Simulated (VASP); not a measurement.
## RPA total energies of CaF2 (Fluorite)

Wanted: where the RPA puts the energy minimum of CaF2 (Fluorite). The scan starts from a database cell, scaled to the smallest volume of the series. The cell is of the fluorite type, one of the forms listed for this formula. The start is a cell from a database of measured crystal structures.

Main program and level: VASP 6.6.1; PBE; plane waves and PAW (Ca_sv_GW, F_GW), in the first sound run; inputs show where later runs differ.

This is a report of a sequence of runs, with most program output left out.

## (1) The starting structure

It takes space group Fm-3m (No. 225, cubic). The conventional cell has a = 5.350 Å, b = 5.350 Å, c = 5.350 Å, α = 90.00°, β = 90.00°, γ = 90.00°. Nearest to Ca lie 8 F at 2.32 Å. F has 4 Ca at 2.32 Å nearest. Farther neighbours and most contacts between anions are not listed.

As a file:

```
Ca F
1.0
     0.00000    2.67525    2.67525
     2.67525    0.00000    2.67525
     2.67525    2.67525    0.00000
Ca F
1 2
Direct
  0.00000 0.00000 0.00000
  0.75000 0.75000 0.75000
  0.25000 0.25000 0.25000
```

## (2) Orbitals, volume ratio 0.94

RPA gives no stress here, so the energy is scanned over volumes, at one cutoff and mesh. Volumes are given as ratios to a reference cell, and this first cell is that cell scaled to 0.94. Each point starts from PBE orbitals, tightly converged.

The input, INCAR:

```
SYSTEM = CaF2
PREC = Accurate
ENCUT = 660
EDIFF = 1E-08
NELM = 100
ISMEAR = 0
SIGMA = 0.05
LREAL = .FALSE.
ALGO = Normal
GGA = PE
NBANDS = 18
LORBIT = 11
LWAVE = .TRUE.
LCHARG = .FALSE.
KPAR = 8
```

The input, POSCAR:

```
CaF2
1.0
    0.0000000000      2.6752496629      2.6752496629
    2.6752496629      0.0000000000      2.6752496629
    2.6752496629      2.6752496629      0.0000000000
Ca F
1 2
Direct
    0.0000000000      0.0000000000      0.0000000000
    0.7500000000      0.7500000000      0.7500000000
    0.2500000000      0.2500000000      0.2500000000
```

The input, KPOINTS:

```
Automatic mesh
0
Gamma
4 4 4
0 0 0
```

The projector-augmented-wave data sets are Ca_sv_GW and F_GW (PBE family, release 64).

Command:

```bash
mpirun -np 8 vasp_std
```

It took 2.6 s on 8 MPI ranks of Intel Xeon 6975P-C (Granite Rapids), shared host; peak memory 1.4 GiB; 16 s of CPU time.

The gap is read on the k-mesh alone, so it is an upper bound where the band edges lie off the mesh.

A gap read on the k-mesh alone can miss the band edges.

This step gave:

- free energy (TOTEN): -22.22 eV
- Fermi energy: 1.688 eV
- pressure: 7.949 GPa
- gap on the k-mesh: 7.667 eV
- least direct gap on the k-mesh: 7.934 eV

## (3) Exact exchange, volume ratio 0.94

This step: Hartree-Fock energy on PBE orbitals; plane waves and PAW (Ca_sv_GW, F_GW) (VASP 6.6.1).

The Hartree-Fock energy is evaluated once on these orbitals (ALGO = Eigenval, NELM = 1), without letting them relax. It uses the mesh of the correlation step, and the total energy is their sum.

The input, INCAR:

```
SYSTEM = CaF2
PREC = Accurate
ENCUT = 660
ISMEAR = 0
SIGMA = 0.05
LREAL = .FALSE.
GGA = PE
NBANDS = 18
ALGO = Eigenval
NELM = 1
LHFCALC = .TRUE.
AEXX = 1
ALDAC = 0
AGGAC = 0
PRECFOCK = Normal
LWAVE = .FALSE.
LCHARG = .FALSE.
```

POSCAR is that of step 2.

KPOINTS is that of step 2.

The WAVECAR or CHGCAR of an earlier step is read.

Command:

```bash
mpirun -np 8 vasp_std
```

Elapsed: 11 s, on 8 MPI ranks; peak memory 1 GiB.

The k-mesh is coarse for unscreened exact exchange, which converges slowly with it.

This step gave:

- free energy (TOTEN): -41.84 eV

The Hartree-Fock energy on these orbitals is -13.9452 eV an atom.

## (4) Empty bands, volume ratio 0.94

This step: PBE; plane waves and PAW (Ca_sv_GW, F_GW) (VASP 6.6.1).

ALGO = Exact makes the empty bands from the converged ground state in one step. LOPTICS writes the k-derivatives of the orbitals (WAVEDER), which give the long-wavelength limit of the screening.

The input, INCAR:

```
SYSTEM = CaF2
PREC = Accurate
ENCUT = 660
ISMEAR = 0
SIGMA = 0.05
LREAL = .FALSE.
GGA = PE
NBANDS = 1480
ALGO = Exact
NELM = 1
LWAVE = .TRUE.
LCHARG = .FALSE.
LOPTICS = .TRUE.
NEDOS = 1000
CSHIFT = 0.1
```

POSCAR is that of step 3.

KPOINTS is that of step 3.

Command:

```bash
mpirun -np 8 vasp_std
```

Run time: 8.2 s. Hardware: 8 MPI ranks; peak memory 1.5 GiB.

WAVECAR now holds 1480 bands for 24 electrons. Its independent-particle dielectric tensor has xx, yy, zz = 2.4, 2.4, 2.4 on this mesh, which isn't tested for convergence in mesh or bands and lacks local fields.

## (5) RPA correlation, volume ratio 0.94

This step: RPA correlation on PBE orbitals; plane waves and PAW (Ca_sv_GW, F_GW) (VASP 6.6.1).

The RPA correlation energy follows from the response function on imaginary frequencies; VASP computes it for a row of response cutoffs and extrapolates.

The input, INCAR:

```
SYSTEM = CaF2
PREC = Accurate
ENCUT = 660
ISMEAR = 0
SIGMA = 0.05
LREAL = .FALSE.
GGA = PE
NBANDS = 1480
ALGO = ACFDT
ENCUTGW = 200
NOMEGA = 12
PRECFOCK = Fast
LWAVE = .FALSE.
LCHARG = .FALSE.
```

POSCAR is that of step 4.

KPOINTS is that of step 4.

Command:

```bash
mpirun -np 8 vasp_std
```

Run time: 3.3 min. Hardware: 8 MPI ranks; peak memory 3.8 GiB.

This step gave:

```
RPA correlation energy : -32.11 eV
```

Extrapolated by the program to an infinite response cutoff, the correlation energy is -10.705 eV an atom. With exact exchange the total is -24.6498 eV an atom.

## (6) Comparison: r2SCAN, volume ratio 0.94

This step: r2SCAN; plane waves and PAW (Ca_sv_GW, F_GW) (VASP 6.6.1).

For comparison the same cell is computed with r2SCAN.

The input, INCAR:

```
SYSTEM = CaF2
PREC = Accurate
ENCUT = 660
EDIFF = 1E-06
NELM = 100
ISMEAR = 0
SIGMA = 0.05
LREAL = .FALSE.
ALGO = Normal
METAGGA = R2SCAN
LASPH = .TRUE.
NBANDS = 18
LWAVE = .FALSE.
LCHARG = .FALSE.
KPAR = 8
```

POSCAR is that of step 5.

KPOINTS is that of step 5.

Command:

```bash
mpirun -np 8 vasp_std
```

Wall time 7.6 s (8 MPI ranks); peak memory 1.4 GiB.

The PAW data sets were made with PBE, which is usual practice but a small mismatch for other functionals.

Numbers from this step:

```yaml
free_energy_toten: -30.92 eV
fermi_energy: 1.161 eV
pressure: 4.435 GPa
gap_on_the_k_mesh: 8.326 eV
least_direct_gap_on_the_k_mesh: 8.597 eV
```

Its energy is -10.3050 eV an atom, on a zero of its own.

## (7) Orbitals for comparison: HSE06, volume ratio 0.94

This step: PBE; plane waves and PAW (Ca_sv_GW, F_GW) (VASP 6.6.1).

A hybrid converges faster from good orbitals, so a cheap PBE run writes WAVECAR first.

The input, INCAR:

```
SYSTEM = CaF2
PREC = Accurate
ENCUT = 660
EDIFF = 1E-05
NELM = 100
ISMEAR = 0
SIGMA = 0.05
LREAL = .FALSE.
ALGO = Normal
GGA = PE
NBANDS = 18
LORBIT = 11
LWAVE = .TRUE.
LCHARG = .FALSE.
KPAR = 8
```

POSCAR is that of step 6.

KPOINTS is that of step 6.

Command:

```bash
mpirun -np 8 vasp_std
```

Wall time 2 s (8 MPI ranks); peak memory 1.4 GiB.

Numbers from this step:

```yaml
free_energy_toten: -22.22 eV
fermi_energy: 1.685 eV
pressure: 8.013 GPa
gap_on_the_k_mesh: 7.666 eV
least_direct_gap_on_the_k_mesh: 7.933 eV
```

The run ends at a pressure of 8.01 GPa.

## (8) Comparison: HSE06, volume ratio 0.94

This step: HSE06; plane waves and PAW (Ca_sv_GW, F_GW) (VASP 6.6.1).

For comparison the same cell is computed with HSE06.

The input, INCAR:

```
SYSTEM = CaF2
PREC = Accurate
ENCUT = 660
EDIFF = 1E-06
NELM = 100
ISMEAR = 0
SIGMA = 0.05
LREAL = .FALSE.
ALGO = Normal
LHFCALC = .TRUE.
AEXX = 0.25
GGA = PE
HFSCREEN = 0.2
LASPH = .TRUE.
NBANDS = 18
PRECFOCK = Fast
LWAVE = .FALSE.
LCHARG = .FALSE.
KPAR = 8
```

POSCAR is that of step 7.

KPOINTS is that of step 7.

The run starts from files that an earlier step left in the folder.

Command:

```bash
mpirun -np 8 vasp_std
```

Run time: 23 s. Hardware: 8 MPI ranks; peak memory 2.1 GiB.

The k-mesh is coarse for exact exchange; levels may shift by about 0.1 eV on a finer one.

Numbers from this step:

* free energy (TOTEN): -26.51 eV
* Fermi energy: 0.1073 eV
* gap on the k-mesh: 9.780 eV
* least direct gap on the k-mesh: 10.06 eV

Its energy is -8.8351 eV an atom, on a zero of its own.

## (9) Orbitals, volume ratio 0.97

This step: PBE; plane waves and PAW (Ca_sv_GW, F_GW) (VASP 6.6.1).

The same chain follows at a volume ratio of 0.97.

The input, INCAR:

```
SYSTEM = CaF2
PREC = Accurate
ENCUT = 660
EDIFF = 1E-08
NELM = 100
ISMEAR = 0
SIGMA = 0.05
LREAL = .FALSE.
ALGO = Normal
GGA = PE
NBANDS = 18
LORBIT = 11
LWAVE = .TRUE.
LCHARG = .FALSE.
KPAR = 8
```

The input, POSCAR:

```
CaF2
1.0
    0.0000000000      2.7034122552      2.7034122552
    2.7034122552      0.0000000000      2.7034122552
    2.7034122552      2.7034122552      0.0000000000
Ca F
1 2
Direct
    0.0000000000      0.0000000000      0.0000000000
    0.7500000000      0.7500000000      0.7500000000
    0.2500000000      0.2500000000      0.2500000000
```

KPOINTS is that of step 8.

Command:

```bash
mpirun -np 8 vasp_std
```

Run time: 2.4 s. Hardware: 8 MPI ranks; peak memory 1.4 GiB; 15 s of CPU time.

The run ends at a pressure of 4.63 GPa.

## (10) Exact exchange, volume ratio 0.97

This step: Hartree-Fock energy on PBE orbitals; plane waves and PAW (Ca_sv_GW, F_GW) (VASP 6.6.1).

Exact exchange at this point.

The input, INCAR:

```
SYSTEM = CaF2
PREC = Accurate
ENCUT = 660
ISMEAR = 0
SIGMA = 0.05
LREAL = .FALSE.
GGA = PE
NBANDS = 18
ALGO = Eigenval
NELM = 1
LHFCALC = .TRUE.
AEXX = 1
ALDAC = 0
AGGAC = 0
PRECFOCK = Normal
LWAVE = .FALSE.
LCHARG = .FALSE.
```

POSCAR is that of step 9.

KPOINTS is that of step 9.

The run starts from files that an earlier step left in the folder.

Command:

```bash
mpirun -np 8 vasp_std
```

Run time: 21 s. Hardware: 8 MPI ranks; peak memory 1.1 GiB; 2.6 min of CPU time.

The Hartree-Fock energy on these orbitals is -13.9653 eV an atom.

## (11) Empty bands, volume ratio 0.97

This step: PBE; plane waves and PAW (Ca_sv_GW, F_GW) (VASP 6.6.1).

The empty bands are made again, for the run that follows.

The input, INCAR:

```
SYSTEM = CaF2
PREC = Accurate
ENCUT = 660
ISMEAR = 0
SIGMA = 0.05
LREAL = .FALSE.
GGA = PE
NBANDS = 1536
ALGO = Exact
NELM = 1
LWAVE = .TRUE.
LCHARG = .FALSE.
LOPTICS = .TRUE.
NEDOS = 1000
CSHIFT = 0.1
```

POSCAR is that of step 10.

KPOINTS is that of step 10.

Command:

```bash
mpirun -np 8 vasp_std
```

It took 9.6 s on 8 MPI ranks; peak memory 1.8 GiB; 73 s of CPU time.

WAVECAR now holds 1536 bands for 24 electrons.

## (12) RPA correlation, volume ratio 0.97

This step: RPA correlation on PBE orbitals; plane waves and PAW (Ca_sv_GW, F_GW) (VASP 6.6.1).

RPA correlation at this point.

The input, INCAR:

```
SYSTEM = CaF2
PREC = Accurate
ENCUT = 660
ISMEAR = 0
SIGMA = 0.05
LREAL = .FALSE.
GGA = PE
NBANDS = 1536
ALGO = ACFDT
ENCUTGW = 200
NOMEGA = 12
PRECFOCK = Fast
LWAVE = .FALSE.
LCHARG = .FALSE.
```

POSCAR is that of step 11.

KPOINTS is that of step 11.

Command:

```bash
mpirun -np 8 vasp_std
```

It took 4 min on 8 MPI ranks; peak memory 4 GiB.

Extrapolated by the program to an infinite response cutoff, the correlation energy is -10.698 eV an atom, +6 meV against the point before. With exact exchange the total is -24.6634 eV an atom.

## (13) Comparison: r2SCAN, volume ratio 0.97

This step: r2SCAN; plane waves and PAW (Ca_sv_GW, F_GW) (VASP 6.6.1).

The comparison at this point.

The input, INCAR:

```
SYSTEM = CaF2
PREC = Accurate
ENCUT = 660
EDIFF = 1E-06
NELM = 100
ISMEAR = 0
SIGMA = 0.05
LREAL = .FALSE.
ALGO = Normal
METAGGA = R2SCAN
LASPH = .TRUE.
NBANDS = 18
LWAVE = .FALSE.
LCHARG = .FALSE.
KPAR = 8
```

POSCAR is that of step 12.

KPOINTS is that of step 12.

Command:

```bash
mpirun -np 8 vasp_std
```

It took 11 s on 8 MPI ranks; peak memory 1.5 GiB; 83 s of CPU time.

Its energy is -10.3130 eV an atom, on a zero of its own.

## (14) Orbitals for comparison: HSE06, volume ratio 0.97

This step: PBE; plane waves and PAW (Ca_sv_GW, F_GW) (VASP 6.6.1).

Starting orbitals, as before.

The input, INCAR:

```
SYSTEM = CaF2
PREC = Accurate
ENCUT = 660
EDIFF = 1E-05
NELM = 100
ISMEAR = 0
SIGMA = 0.05
LREAL = .FALSE.
ALGO = Normal
GGA = PE
NBANDS = 18
LORBIT = 11
LWAVE = .TRUE.
LCHARG = .FALSE.
KPAR = 8
```

POSCAR is that of step 13.

KPOINTS is that of step 13.

Command:

```bash
mpirun -np 8 vasp_std
```

Run time: 3 s. Hardware: 8 MPI ranks; peak memory 1.4 GiB; 18 s of CPU time.

The run ends at a pressure of 4.68 GPa.

## (15) Comparison: HSE06, volume ratio 0.97

This step: HSE06; plane waves and PAW (Ca_sv_GW, F_GW) (VASP 6.6.1).

The input, INCAR:

```
SYSTEM = CaF2
PREC = Accurate
ENCUT = 660
EDIFF = 1E-06
NELM = 100
ISMEAR = 0
SIGMA = 0.05
LREAL = .FALSE.
ALGO = Normal
LHFCALC = .TRUE.
AEXX = 0.25
GGA = PE
HFSCREEN = 0.2
LASPH = .TRUE.
NBANDS = 18
PRECFOCK = Fast
LWAVE = .FALSE.
LCHARG = .FALSE.
KPAR = 8
```

POSCAR is that of step 14.

KPOINTS is that of step 14.

The run starts from files that an earlier step left in the folder.

Command:

```bash
mpirun -np 8 vasp_std
```

Elapsed: 36 s, on 8 MPI ranks; peak memory 2.2 GiB; 4.7 min of CPU time.

Its energy is -8.8465 eV an atom, on a zero of its own.

## (16) Orbitals, volume ratio 1

This step: PBE; plane waves and PAW (Ca_sv_GW, F_GW) (VASP 6.6.1).

The same chain follows at a volume ratio of 1.

The input, INCAR:

```
SYSTEM = CaF2
PREC = Accurate
ENCUT = 660
EDIFF = 1E-08
NELM = 100
ISMEAR = 0
SIGMA = 0.05
LREAL = .FALSE.
ALGO = Normal
GGA = PE
NBANDS = 18
LORBIT = 11
LWAVE = .TRUE.
LCHARG = .FALSE.
KPAR = 8
```

The input, POSCAR:

```
CaF2
1.0
    0.0000000000      2.7310000000      2.7310000000
    2.7310000000      0.0000000000      2.7310000000
    2.7310000000      2.7310000000      0.0000000000
Ca F
1 2
Direct
    0.0000000000      0.0000000000      0.0000000000
    0.7500000000      0.7500000000      0.7500000000
    0.2500000000      0.2500000000      0.2500000000
```

KPOINTS is that of step 15.

Command:

```bash
mpirun -np 8 vasp_std
```

Wall time 4 s (8 MPI ranks); peak memory 1.4 GiB.

The run ends at a pressure of 1.82 GPa.

## (17) Exact exchange, volume ratio 1

This step: Hartree-Fock energy on PBE orbitals; plane waves and PAW (Ca_sv_GW, F_GW) (VASP 6.6.1).

The input, INCAR:

```
SYSTEM = CaF2
PREC = Accurate
ENCUT = 660
ISMEAR = 0
SIGMA = 0.05
LREAL = .FALSE.
GGA = PE
NBANDS = 18
ALGO = Eigenval
NELM = 1
LHFCALC = .TRUE.
AEXX = 1
ALDAC = 0
AGGAC = 0
PRECFOCK = Normal
LWAVE = .FALSE.
LCHARG = .FALSE.
```

POSCAR is that of step 16.

KPOINTS is that of step 16.

The WAVECAR or CHGCAR of an earlier step is read.

Command:

```bash
mpirun -np 8 vasp_std
```

Wall time 24 s (8 MPI ranks); peak memory 1.1 GiB; 3 min of CPU time.

The Hartree-Fock energy on these orbitals is -13.9766 eV an atom.

## (18) Empty bands, volume ratio 1

This step: PBE; plane waves and PAW (Ca_sv_GW, F_GW) (VASP 6.6.1).

The input, INCAR:

```
SYSTEM = CaF2
PREC = Accurate
ENCUT = 660
ISMEAR = 0
SIGMA = 0.05
LREAL = .FALSE.
GGA = PE
NBANDS = 1584
ALGO = Exact
NELM = 1
LWAVE = .TRUE.
LCHARG = .FALSE.
LOPTICS = .TRUE.
NEDOS = 1000
CSHIFT = 0.1
```

POSCAR is that of step 17.

KPOINTS is that of step 17.

Command:

```bash
mpirun -np 8 vasp_std
```

Wall time 14 s (8 MPI ranks); peak memory 1.9 GiB; 1.7 min of CPU time.

WAVECAR now holds 1584 bands for 24 electrons.

## (19) RPA correlation, volume ratio 1

This step: RPA correlation on PBE orbitals; plane waves and PAW (Ca_sv_GW, F_GW) (VASP 6.6.1).

The input, INCAR:

```
SYSTEM = CaF2
PREC = Accurate
ENCUT = 660
ISMEAR = 0
SIGMA = 0.05
LREAL = .FALSE.
GGA = PE
NBANDS = 1584
ALGO = ACFDT
ENCUTGW = 200
NOMEGA = 12
PRECFOCK = Fast
LWAVE = .FALSE.
LCHARG = .FALSE.
```

POSCAR is that of step 18.

KPOINTS is that of step 18.

Command:

```bash
mpirun -np 8 vasp_std
```

Run time: 4.7 min. Hardware: 8 MPI ranks; peak memory 4.3 GiB; 38 min of CPU time.

Extrapolated by the program to an infinite response cutoff, the correlation energy is -10.693 eV an atom, +5 meV against the point before. With exact exchange the total is -24.6701 eV an atom.

## (20) Comparison: r2SCAN, volume ratio 1

This step: r2SCAN; plane waves and PAW (Ca_sv_GW, F_GW) (VASP 6.6.1).

The input, INCAR:

```
SYSTEM = CaF2
PREC = Accurate
ENCUT = 660
EDIFF = 1E-06
NELM = 100
ISMEAR = 0
SIGMA = 0.05
LREAL = .FALSE.
ALGO = Normal
METAGGA = R2SCAN
LASPH = .TRUE.
NBANDS = 18
LWAVE = .FALSE.
LCHARG = .FALSE.
KPAR = 8
```

POSCAR is that of step 19.

KPOINTS is that of step 19.

Command:

```bash
mpirun -np 8 vasp_std
```

Run time: 7.6 s. Hardware: 8 MPI ranks; peak memory 1.5 GiB.

Its energy is -10.3133 eV an atom, on a zero of its own.

## (21) Orbitals for comparison: HSE06, volume ratio 1

This step: PBE; plane waves and PAW (Ca_sv_GW, F_GW) (VASP 6.6.1).

The input, INCAR:

```
SYSTEM = CaF2
PREC = Accurate
ENCUT = 660
EDIFF = 1E-05
NELM = 100
ISMEAR = 0
SIGMA = 0.05
LREAL = .FALSE.
ALGO = Normal
GGA = PE
NBANDS = 18
LORBIT = 11
LWAVE = .TRUE.
LCHARG = .FALSE.
KPAR = 8
```

POSCAR is that of step 20.

KPOINTS is that of step 20.

Command:

```bash
mpirun -np 8 vasp_std
```

Run time: 2 s. Hardware: 8 MPI ranks; peak memory 1.4 GiB.

The run ends at a pressure of 1.86 GPa.

## (22) Comparison: HSE06, volume ratio 1

This step: HSE06; plane waves and PAW (Ca_sv_GW, F_GW) (VASP 6.6.1).

The input, INCAR:

```
SYSTEM = CaF2
PREC = Accurate
ENCUT = 660
EDIFF = 1E-06
NELM = 100
ISMEAR = 0
SIGMA = 0.05
LREAL = .FALSE.
ALGO = Normal
LHFCALC = .TRUE.
AEXX = 0.25
GGA = PE
HFSCREEN = 0.2
LASPH = .TRUE.
NBANDS = 18
PRECFOCK = Fast
LWAVE = .FALSE.
LCHARG = .FALSE.
KPAR = 8
```

POSCAR is that of step 21.

KPOINTS is that of step 21.

The WAVECAR or CHGCAR of an earlier step is read.

Command:

```bash
mpirun -np 8 vasp_std
```

Elapsed: 25 s, on 8 MPI ranks; peak memory 2.1 GiB; 3.3 min of CPU time.

Its energy is -8.8503 eV an atom, on a zero of its own.

## (23) Orbitals, volume ratio 1.03

This step: PBE; plane waves and PAW (Ca_sv_GW, F_GW) (VASP 6.6.1).

The same chain follows at a volume ratio of 1.03.

The input, INCAR:

```
SYSTEM = CaF2
PREC = Accurate
ENCUT = 660
EDIFF = 1E-08
NELM = 100
ISMEAR = 0
SIGMA = 0.05
LREAL = .FALSE.
ALGO = Normal
GGA = PE
NBANDS = 18
LORBIT = 11
LWAVE = .TRUE.
LCHARG = .FALSE.
KPAR = 8
```

The input, POSCAR:

```
CaF2
1.0
    0.0000000000      2.7580413626      2.7580413626
    2.7580413626      0.0000000000      2.7580413626
    2.7580413626      2.7580413626      0.0000000000
Ca F
1 2
Direct
    0.0000000000      0.0000000000      0.0000000000
    0.7500000000      0.7500000000      0.7500000000
    0.2500000000      0.2500000000      0.2500000000
```

KPOINTS is that of step 22.

Command:

```bash
mpirun -np 8 vasp_std
```

The job ended after 4.4 s (8 MPI ranks; peak memory 1.7 GiB; 30 s of CPU time).

The run ends at a pressure of -0.58 GPa.

## (24) Exact exchange, volume ratio 1.03

This step: Hartree-Fock energy on PBE orbitals; plane waves and PAW (Ca_sv_GW, F_GW) (VASP 6.6.1).

The input, INCAR:

```
SYSTEM = CaF2
PREC = Accurate
ENCUT = 660
ISMEAR = 0
SIGMA = 0.05
LREAL = .FALSE.
GGA = PE
NBANDS = 18
ALGO = Eigenval
NELM = 1
LHFCALC = .TRUE.
AEXX = 1
ALDAC = 0
AGGAC = 0
PRECFOCK = Normal
LWAVE = .FALSE.
LCHARG = .FALSE.
```

POSCAR is that of step 23.

KPOINTS is that of step 23.

The run starts from files that an earlier step left in the folder.

Command:

```bash
mpirun -np 8 vasp_std
```

The job ended after 22 s (8 MPI ranks; peak memory 1.1 GiB; 2.7 min of CPU time).

The Hartree-Fock energy on these orbitals is -13.9805 eV an atom.

## (25) Empty bands, volume ratio 1.03

This step: PBE; plane waves and PAW (Ca_sv_GW, F_GW) (VASP 6.6.1).

The input, INCAR:

```
SYSTEM = CaF2
PREC = Accurate
ENCUT = 660
ISMEAR = 0
SIGMA = 0.05
LREAL = .FALSE.
GGA = PE
NBANDS = 1632
ALGO = Exact
NELM = 1
LWAVE = .TRUE.
LCHARG = .FALSE.
LOPTICS = .TRUE.
NEDOS = 1000
CSHIFT = 0.1
```

POSCAR is that of step 24.

KPOINTS is that of step 24.

Command:

```bash
mpirun -np 8 vasp_std
```

Wall time 15 s (8 MPI ranks); peak memory 1.9 GiB.

WAVECAR now holds 1632 bands for 24 electrons.

## (26) RPA correlation, volume ratio 1.03

This step: RPA correlation on PBE orbitals; plane waves and PAW (Ca_sv_GW, F_GW) (VASP 6.6.1).

The input, INCAR:

```
SYSTEM = CaF2
PREC = Accurate
ENCUT = 660
ISMEAR = 0
SIGMA = 0.05
LREAL = .FALSE.
GGA = PE
NBANDS = 1632
ALGO = ACFDT
ENCUTGW = 200
NOMEGA = 12
PRECFOCK = Fast
LWAVE = .FALSE.
LCHARG = .FALSE.
```

POSCAR is that of step 25.

KPOINTS is that of step 25.

Command:

```bash
mpirun -np 8 vasp_std
```

The job ended after 4.9 min (8 MPI ranks; peak memory 4.4 GiB; 39 min of CPU time).

Extrapolated by the program to an infinite response cutoff, the correlation energy is -10.689 eV an atom, +5 meV against the point before. With exact exchange the total is -24.6690 eV an atom.

(Part 1 of 2 ends here.)

[Lines on the potential files, build, host, timing and source positions are cut from VASP's logs without a mark.]

[Logs are printed without paths, hosts, clocks, repeated set-up lines and the standing remarks that a program may print on its own settings, such as how far it seeks lower states.]

[Hosts, paths, dates, database ids (printed as entryN), source tags and the programs' standing remarks are cut or masked in the printed files.]

[Pressures printed for these runs are not shown converged in the cutoff: they can be off by several GPa and have the wrong sign.]
